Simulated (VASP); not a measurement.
# ZrSe2 (1T layered): computed properties

Computed with LDA (Ceperley-Alder, Perdew-Zunger), VASP's LDA PAW potentials (set 64) (plane waves; VASP 6.6.1).

```json
{
  "space_group": "P-3m1 (164)",
  "cell": "a = 3.696 Å, b = 3.696 Å, c = 5.942 Å, α = 90.00°, β = 90.00°, γ = 120.00°",
  "volume_per_atom": "23.43 Å^3/atom",
  "band gap (over mesh and band path)": "none (metal, semimetal or under 0.01 eV)",
  "band_gap_with_spin_orbit_coupling": "none (metallic)",
  "density": "5.89 g/cm³"
}
```

Space group P-3m1 (No. 164); a = b = 3.6955 Å, c = 5.9422 Å, α = β = 90.00°, γ = 120.00°

```tsv
atom	site	symmetry	x	y	z
Zr	1a	-3m.	0.0000	0.0000	0.0000
Se	2d	3m.	0.3333	0.6667	0.2669
```

Measured: a 3.770 Å (computed value off by -2.0 %), as given by Torbjörn Björkman, The Journal of Chemical Physics (2014), arXiv:1406.2436; c 6.122 Å (computed value off by -2.9 %), as given by Torbjörn Björkman, The Journal of Chemical Physics (2014), arXiv:1406.2436 [zero-point anharmonic expansion removed (computed with revB86b-DF2); no thermal correction]. The calculation is for a static lattice, while the measured a holds thermal and zero-point effects, which are part of the difference.

The compound is ZrSe2 in the 1T layered structure. It was relaxed first, which changed the volume by -7 %. Symmetry was kept, so distortions that lower it aren't found.
